# Gold: lattice constant and bulk modulus

Gold is face-centred cubic (Fm-3m), with one atom in the primitive cell and twelve neighbours around each atom, 2.88 Å away in the start structure. Its 6s electrons are shared by the whole crystal, and the filled, easily polarised 5d shells add to both the attraction and the repulsion between neighbours. A single length a fixes the structure. It marks the minimum of the energy–volume curve, and the bulk modulus K₀ follows from the curvature there.

## Measured values

The measurements are taken from "Pressure-induced stiffness of Au nanoparticles to 71 GPa under quasi-hydrostatic loading" (2015, doi:10.1088/0953-8984/27/48/485303). Its own sample was a nanoparticle powder; the bulk values are cited there from earlier work.

| quantity, as the paper describes it | measured | unit | conditions | method | source |
| --- | --- | --- | --- | --- | --- |
| a: cubic a from PDF fit | 4.07628 ± 0.00003 | Å | ambient pressure | X-ray pair distribution function; nanoparticles of about 20 nm | this paper |
| a: cubic a from Rietveld refinement | 4.07626 ± 0.00021 | Å | ambient pressure | X-ray diffraction, Rietveld refinement; nanoparticles of about 20 nm | this paper |
| a: cubic a of bulk gold | 4.0787 ± 0.0003 | Å | ambient pressure | X-ray diffraction; bulk gold, earlier experiment | earlier work, as cited there |
| bulk modulus: K0 of bulk gold | 167 | GPa | ambient pressure | ultrasonic and X-ray diffraction experiments; bulk gold, earlier experiments | earlier work, as cited there |

The two nanoparticle values are refinements of one sample, so their agreement does not test the calibration they share. The X-ray wavelength is uncertain by 0.026 %, which could move a by about 0.001 Å, though calibration on CeO₂ may absorb part of that. The particles' shortfall of 0.0024 Å against bulk is thus only just resolved, though a separate value of 4.076(1) Å for 30 nm particles, cited in the paper, points the same way. A plain fcc model fits the ambient pair distribution function well, and an infinite crystal is a fair model for this length.

For the modulus it is not. The paper's fits for the nanoparticles give 196(3) GPa from the pair distribution function and 198(4) GPa from Rietveld refinement, the first about 17 % above bulk. In these fits the zero-pressure volume was held at the bulk value, although the particles' measured cell is slightly smaller. The paper also cites 286 GPa for 30 nm particles, which its own data contradict. The authors name dislocations, disorder at grain boundaries and the greater strength of small particles as possible sources of the stiffening, and do not exclude non-hydrostatic stress as a likely cause of the difference from bulk; the argon medium solidifies at 1.4 GPa, and some deviatoric stress remains above that. Below 7 GPa the particles compress almost like bulk gold. A perfect crystal has no grain boundaries, so the target here is the bulk value, 167 GPa, which the paper cites from earlier experiments without an error.

## Choice of levels

Density-functional theory suits both quantities, and with one atom per cell every semilocal functional is affordable. LDA was expected to bind too strongly, giving a short, stiff lattice, and PBE to err the other way in a heavy metal. RPBE, designed with adsorption energies in mind, should stretch the lattice further. PBEsol was made for the lattices of solids. PBE was run with an 8×8×8 mesh and a 300 eV cutoff, the others with 16×16×16 and 600 eV.

## Relaxations

The first LDA relaxation in VASP 6.6.1 starts from a = 4.07 Å. `ISIF = 3` frees the cell, and `ISMEAR = 1` with `SIGMA = 0.1` smears the occupations at the Fermi level. There is no functional tag, so VASP takes LDA from the dataset.

The input:

```
=== INCAR ===
PREC     = Accurate       # precision mode
ENCUT    = 600            # plane-wave cutoff, eV
EDIFF    = 1E-6           # SCF threshold, eV
ISMEAR   = 1              # smearing method
SIGMA    = 0.1            # smearing width, eV
LREAL    = False          # projectors in reciprocal space
LASPH    = True           # aspherical terms in the spheres
NELM     = 80             # most SCF steps
ALGO     = Normal         # electronic algorithm
ISIF     = 3              # what is computed and relaxed
LWAVE    = False          # write WAVECAR
LCHARG   = False          # write CHGCAR
IBRION   = 2              # ionic algorithm
NSW      = 90             # ionic steps
EDIFFG   = -0.01          # ionic threshold
=== KPOINTS ===
regular mesh
0
Gamma
  16 16 16
=== POSCAR ===
Au
1.0
    0.0000000000      2.0350000000      2.0350000000
    2.0350000000      0.0000000000      2.0350000000
    2.0350000000      2.0350000000      0.0000000000
Au
1
Direct
    0.0000000000      0.0000000000      0.0000000000
=== PAW datasets ===
Au (LDA set)
```

Run as:

```
mpirun -np 1 vasp_std > vasp.out
```

What it prints ([...] marks what is left out):

```
--- OSZICAR ---
   1 F= -.44431409E+01 E0= -.44430986E+01  d E =-.444314E+01
   2 F= -.44385915E+01 E0= -.44385279E+01  d E =0.454943E-02
   3 F= -.44448419E+01 E0= -.44447899E+01  d E =-.170103E-02
--- OUTCAR ---
 Subroutine INISYM returns: Found 48 space group operations
 Found    145 irreducible k-points:
   k-points           NKPTS =    145   k-points in BZ     NKDIM =    145   number of bands    NBANDS=      9
[...]
  in kB       -0.2242229     -0.2242229     -0.2242229      0.0000000      0.0000000     -0.0000000
  external PRESSURE =      -0.2242229 kB  Pullay stress =       0.0000000 kB
[...]
 VOLUME and BASIS-vectors are now :
  energy-cutoff  :      600.00
  volume of cell :       16.64
      direct lattice vectors                 reciprocal lattice vectors
     0.000000000  2.026212983  2.026212983    -0.246765767  0.246765767  0.246765767
     2.026212983  0.000000000  2.026212983     0.246765767 -0.246765767  0.246765767
     2.026212983  2.026212983  0.000000000     0.246765767  0.246765767 -0.246765767
[...]
 POSITION                                       TOTAL-FORCE (eV/Angst)
      0.00000      0.00000      0.00000         0.000000      0.000000     -0.000000
[...]
  FREE ENERGIE OF THE ION-ELECTRON SYSTEM (eV)
  free  energy   TOTEN  =        -4.4448419314 eV
  energy  without entropy=       -4.4446859505  energy(sigma->0) =       -4.44478994
[...]
 reached required accuracy - stopping structural energy minimisation
[...]
```

Time: 27 s of wall time (26 s of CPU time) on 1 MPI rank of AMD EPYC 9R45 (Zen 5), shared host; peak memory 0.13 GiB.

The lattice constant is twice the repeated entry in the direct lattice vectors, 2 × 2.026213 Å. The remaining pressure, −0.224 kB, is too small to matter for a.

VASP keeps the plane-wave set of the starting cell while the cell changes, so each relaxation is restarted from its result. This is the restart for RPBE, where the cell had grown most; `GGA = RP` selects the functional.

The input, as changes against the previous one (- removed, + added):

```diff
-INCAR: EDIFF = 1E-6
-INCAR: EDIFFG = -0.01
+INCAR: EDIFF = 1E-7
+INCAR: EDIFFG = -0.005
+INCAR: GGA = RP
-POSCAR: 0.00000 2.03500 2.03500
-POSCAR: 2.03500 0.00000 2.03500
-POSCAR: 2.03500 2.03500 0.00000
+POSCAR: -0.00000 2.09824 2.09824
+POSCAR: 2.09824 -0.00000 2.09824
+POSCAR: 2.09824 2.09824 -0.00000
-PAW: Au (LDA set)
+PAW: Au (PBE set)
+PAW: [the cell comes from an earlier relaxation]
```

Launched with:

```
mpirun -np 1 vasp_std > vasp.out
```

Printed output ([...] marks what is left out):

```
--- OSZICAR ---
N       E                     dE             d eps       ncg     rms          rms(c)
[...]
DAV:  11    -0.263657550724E+01    0.15441E-06   -0.95979E-08  2620   0.298E-03    0.385E-04
DAV:  12    -0.263657543542E+01    0.71818E-07   -0.74312E-09  1377   0.108E-03
   1 F= -.26365754E+01 E0= -.26366088E+01  d E =-.263658E+01
--- OUTCAR ---
 Subroutine INISYM returns: Found 48 space group operations
 Found    145 irreducible k-points:
   k-points           NKPTS =    145   k-points in BZ     NKDIM =    145   number of bands    NBANDS=      9
[...]
  in kB       -0.1537703     -0.1537703     -0.1537703      0.0000000      0.0000000     -0.0000000
  external PRESSURE =      -0.1537703 kB  Pullay stress =       0.0000000 kB
[...]
 VOLUME and BASIS-vectors are now :
  energy-cutoff  :      600.00
  volume of cell :       18.48
      direct lattice vectors                 reciprocal lattice vectors
     0.000000000  2.098243657  2.098243657    -0.238294537  0.238294537  0.238294537
     2.098243657  0.000000000  2.098243657     0.238294537 -0.238294537  0.238294537
     2.098243657  2.098243657  0.000000000     0.238294537  0.238294537 -0.238294537
[...]
 POSITION                                       TOTAL-FORCE (eV/Angst)
      0.00000      0.00000      0.00000         0.000000      0.000000      0.000000
[...]
  FREE ENERGIE OF THE ION-ELECTRON SYSTEM (eV)
  free  energy   TOTEN  =        -2.6365754354 eV
  energy  without entropy=       -2.6366755551  energy(sigma->0) =       -2.63660881
[...]
 reached required accuracy - stopping structural energy minimisation
[...]
```

It took 9.4 s of wall time (9 s of CPU time) on 1 MPI rank of Intel Xeon Platinum 8488C (Sapphire Rapids), shared host; peak memory 0.16 GiB.

The run stops after one ionic step with the cell unchanged, so the long RPBE lattice is not left over from an unfinished relaxation.

For K₀, the energy was computed at seven volumes and fitted with a third-order Birch–Murnaghan equation. Each such set took between about 0.4 and 1.4 minutes of CPU time on one MPI rank. The processors differ, so these times do not rank the functionals.

## Comparison

The computed values are for static nuclei, without zero-point motion or temperature, and without spin–orbit coupling.

| quantity | level | computed | measured | computed − measured | CPU time in min (processor) |
| --- | --- | --- | --- | --- | --- |
| lattice constant a (nanoparticles, PDF); lattice constant a (nanoparticles, Rietveld); lattice constant a (bulk) (Å) | PBE, coarse k mesh, 300 eV | 4.156 | 4.07628 ± 0.00003; 4.07626 ± 0.00021; 4.0787 ± 0.0003 | +0.080 (+2.0 %); +0.080 (+2.0 %); +0.078 (+1.9 %) | – |
|  | LDA | 4.052 |  | −0.024 (−0.6 %); −0.024 (−0.6 %); −0.026 (−0.6 %) | – |
|  | PBEsol | 4.082 |  | +0.005 (+0.1 %); +0.005 (+0.1 %); +0.003 (+0.1 %) | – |
|  | RPBE | 4.196 |  | +0.120 (+2.9 %); +0.120 (+2.9 %); +0.118 (+2.9 %) | – |
| bulk modulus (bulk) (GPa) | PBE, coarse k mesh, 300 eV (equation of state) | 137.6 | 167 | −29.4 (−17.6 %) | 0.39 (Xeon 8259CL) |
|  | LDA (equation of state) | 193.8 |  | +26.8 (+16.1 %) | 1.4 (EPYC 9R45) |
|  | PBEsol (equation of state) | 176.0 |  | +9.0 (+5.4 %) | 1.1 (Xeon 8375C) |

For the lattice constant, PBEsol seems to hit and LDA to miss slightly. However, the measured crystal is warm. With gold's usual expansion coefficient, recalled as roughly 14 × 10⁻⁶ per kelvin, heating and zero-point motion lengthen a by roughly 0.3 to 0.4 %. Against a static lattice, LDA would then be about 0.3 % short and PBEsol 0.4 to 0.5 % long. PBEsol's near-exact figure is therefore partly a cancellation. Mesh and smearing are untested for this metal and may contribute some tenths of a per cent, as may spin–orbit coupling, so the lattice constant does not separate these two functionals.

PBE and RPBE are different. They overshoot bulk gold by 1.9 % and 2.9 %, and removing thermal expansion from the measurement widens both misses. None of the smaller effects looks large enough to account for them, so the functionals' known tendency to underbind heavy metals is the likely main cause. For PBE, the coarser mesh and lower cutoff may add a share that was not tested. One symptom is visible: its energy curve bottoms out at a slightly larger cell than the one where the stress vanishes, so its a and K₀ do not refer to quite the same volume.

The moduli follow the lattices: LDA is short and 16.1 % too stiff, PBE long and 17.6 % too soft. PBEsol lies 5.4 % high, within the 5 to 10 % by which warming typically softens a noble metal. The same softening would explain part of LDA's excess, but it makes PBE's deficit worse.

How much of each miss comes from the wrong cell can be estimated from the pressure derivative of K₀, which the fits put at 5.706 for LDA, 5.908 for PBEsol and 5.55 for PBE with its coarser settings. Carried to the measured bulk volume, LDA gives roughly 170 GPa and PBEsol 180 GPa. PBE, carried furthest, gives about 190 GPa. Most of LDA's excess thus goes with its small cell, while PBE changes from too soft to too stiff. The measured volume already contains the thermal expansion, so that part of the softening must not be subtracted again. What remains, largest for PBE, is not explained by these runs.

LDA's 193.8 GPa and its derivative also fall almost on the paper's nanoparticle fit, 196(3) GPa with 5.7(2). This is a coincidence: the calculation describes bulk gold, for which LDA is too stiff, and contains nothing of the particles' microstructure.

Four planned calculations did not finish in time: the AM05 relaxation and the equations of state with r2SCAN, PBE+D3(BJ) and PBE, the last meant to go beyond the coarse one in the table. A PBE curve at 600 eV on the 16×16×16 mesh would show how much of the −17.6 % belongs to the functional and how much to the settings.

Results with r2SCAN are not shown here.
